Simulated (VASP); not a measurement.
Write the native input for VASP 6.6.1 that does the following.

```
Task                   : single point
Functional             : PBE
Potentials or basis    : VASP PAW PBE potentials, release 64 (Ag, K_sv, Se)
Cutoff                 : 520 eV
k mesh                 : 2 × 2 × 2
Occupations            : fermi-dirac, width 0.1 eV
Spin                   : no spin polarisation
Dipole correction      : no
Further INCAR settings : LREAL = Auto; ALGO = Fast; EDIFF = 1e-06; NBANDS = 120
```

The structure of K3Ag12Se8 (a cell with a defect) lies in POSCAR:

```
K3Ag12Se8
1.0
   -0.0000002600      8.8232620000     -0.0000001300
    8.3573440700     -2.2058152500      0.0000000300
    3.8015500000      0.0000000000     -7.9522570000
Ag K Se
12 3 8
Direct
    0.3618468561      0.3621067608      0.5853079150
    0.1680956207      0.6038877020      0.4264486166
    0.3170560788      0.2140010828      0.3312239488
    0.1752090902      0.7308294328      0.6801323196
    0.0464208395      0.1694281644      0.5549535181
    0.4518967481      0.8737805241      0.4253264158
    0.8328185686      0.3970284587      0.5717122703
    0.6390421745      0.6387794873      0.4128329776
    0.8256965658      0.2701187839      0.3179965010
    0.6838418580      0.7869235102      0.6668050259
    0.5489999686      0.1271410018      0.5727648053
    0.9545001400      0.8314471552      0.4431453738
    0.0606051821      0.2559536210      0.9585112755
    0.5004842708      1.0004604186     -0.0009090545
    0.9402573427      0.7450043164      0.0396561505
    0.2534784651      0.0148126225      0.7397537539
    0.2176492115      0.9578866665      0.2401435216
    0.1291635420      0.4344728198      0.2429641039
    0.3964649677      0.5692449917      0.7281603154
    0.7832548626      0.0429745262      0.7579177710
    0.7474237672      0.9860448298      0.2585380393
    0.6044396653      0.4317140929      0.2698930548
    0.8717407035      0.5665227960      0.7551396922
```

The input as run:

INCAR

```
PREC = Accurate
ENCUT = 520
EDIFF = 1E-6
ISMEAR = -1
SIGMA = 0.1
LREAL = Auto
LASPH = T
NELM = 100
ALGO = Fast
ISIF = 2
LWAVE = F
LCHARG = F
GGA = PE
NBANDS = 120
```

KPOINTS

```
regular mesh
0
Gamma
  2 2 2
```

Potentials or basis: VASP PAW PBE potentials, release 64 (Ag, K_sv, Se).

Command:

```sh
$ cat potpaw_PBE.64/Ag/POTCAR potpaw_PBE.64/K_sv/POTCAR potpaw_PBE.64/Se/POTCAR > POTCAR
$ mpirun -np 1 vasp_std > vasp.out
```

Results of the run:

```json
{
 "Pressure": "1.2 GPa",
 "Largest force": "0.018 eV/Å",
 "Band gap on the k mesh": "none (metal or under the smearing width)"
}
```

Caveat: the k mesh is coarse (spacing up to 0.42 Å⁻¹), so the values aren't converged.

Run time: 18 min on 1 thread of AMD EPYC 9R45 (Zen 5), with other jobs on the host, peak memory 0.83 GiB.
